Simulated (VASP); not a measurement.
# LaAsRuO: pressure against volume, fitted and tested on a withheld row

System: LaAsRuO, 2 La, 2 As, 2 Ru and 2 O in the cell, space group P4/nmm. From the study “A VASP study of LaAsRuO (AM05): structure first, properties next”.

Method: AM05, no spin polarisation; plane waves and PAW (La, As, Ru_pv, O); AM05, no spin polarisation; plane waves and PAW (La, As, Ru_pv, O) (VASP 6.6.1). Settings shared by all rows: PAW release PBE 64, 5×5×3 k-mesh, ENCUT 520 eV, ISMEAR 0, SIGMA 0.05 eV. Spin-orbit coupling is left out, and with elements this heavy it would split and shift bands near the Fermi level. The k-sampling is coarse for a metal, so the Fermi level, pressures and the shape of the cell carry errors. Magnetism was not tested. No search among competing phases was made, and a listed structure need not be the one stable at ambient conditions. All values are for a static lattice at zero temperature.

Each row is one run; the cell is scaled evenly and the fractional positions agree within 0.0002.

Computed values, one withheld:

```csv
volume (Å³/atom),pressure (GPa)
17.702,6.47
18.079,4.09
18.455,1.94
18.832,0.00
19.209,-1.78
19.585,?
19.962,-4.87
```

Fit the rows given and predict the pressure at volume = 19.585 Å³/atom.

**Law.** The bulk modulus is B = −dP/d ln V, and it changes with volume, so the pressure is fitted as a parabola in u = ln(V/18.832). In symbols, P = c0 + c1 u + c2 u², with pressure in GPa.

**Fit.** Least squares on 6 rows gives c0 = -0.0091352, c1 = -93.5834 and c2 = 176.533.

```csv
volume (Å³/atom),u,computed,fit,computed − fit
17.702,-0.06188,6.47,6.458,0.012
18.079,-0.040807,4.09,4.104,-0.014
18.455,-0.020222,1.94,1.956,-0.016
18.832,0,0.00,-0.009,0.009
19.209,0.019821,-1.78,-1.795,0.015
19.962,0.058273,-4.87,-4.863,-0.007
```

At V = 18.832, where u = 0, the slope gives B = −dP/d ln V = 93.6 GPa. The fit crosses zero pressure at u = -9.8e-5, V = 18.83 Å³/atom.

Shape and fractional positions are held, so this modulus can lie above that of a cell free to relax.

**Prediction.** At volume = 19.585 Å³/atom, u = 0.039206, so the law predicts -3.407 GPa. The computed value is -3.40 GPa, within one unit of its last digit of the prediction. The row lies between fitted rows, so this is an interpolation. The miss is of the size of the rounding of the printed values.

Measured cost of this study's runs, whether or not they are used above (VASP, SCF, AM05, LaAsRuO, 8 atoms, k-mesh 5×5×3, cutoff 520 eV): 7 runs, 24 to 28 s each, on 4 MPI ranks of AMD EPYC 9R45 (Zen 5), shared host.

[Lines on the potential files, build, host, timing and source positions are cut from VASP's logs without a mark.]

[Logs are printed without paths, hosts, clocks, repeated set-up lines and the standing remarks that a program may print on its own settings, such as how far it seeks lower states.]

[Hosts, paths, dates, database ids (printed as entryN), source tags and the programs' standing remarks are cut or masked in the printed files.]

[A measured line is paired with the nearest computed mode of its activity, which favours agreement.]

[In band tables of VASP the shares of atoms and orbitals are scaled to a sum of 1 inside the atoms' spheres.]
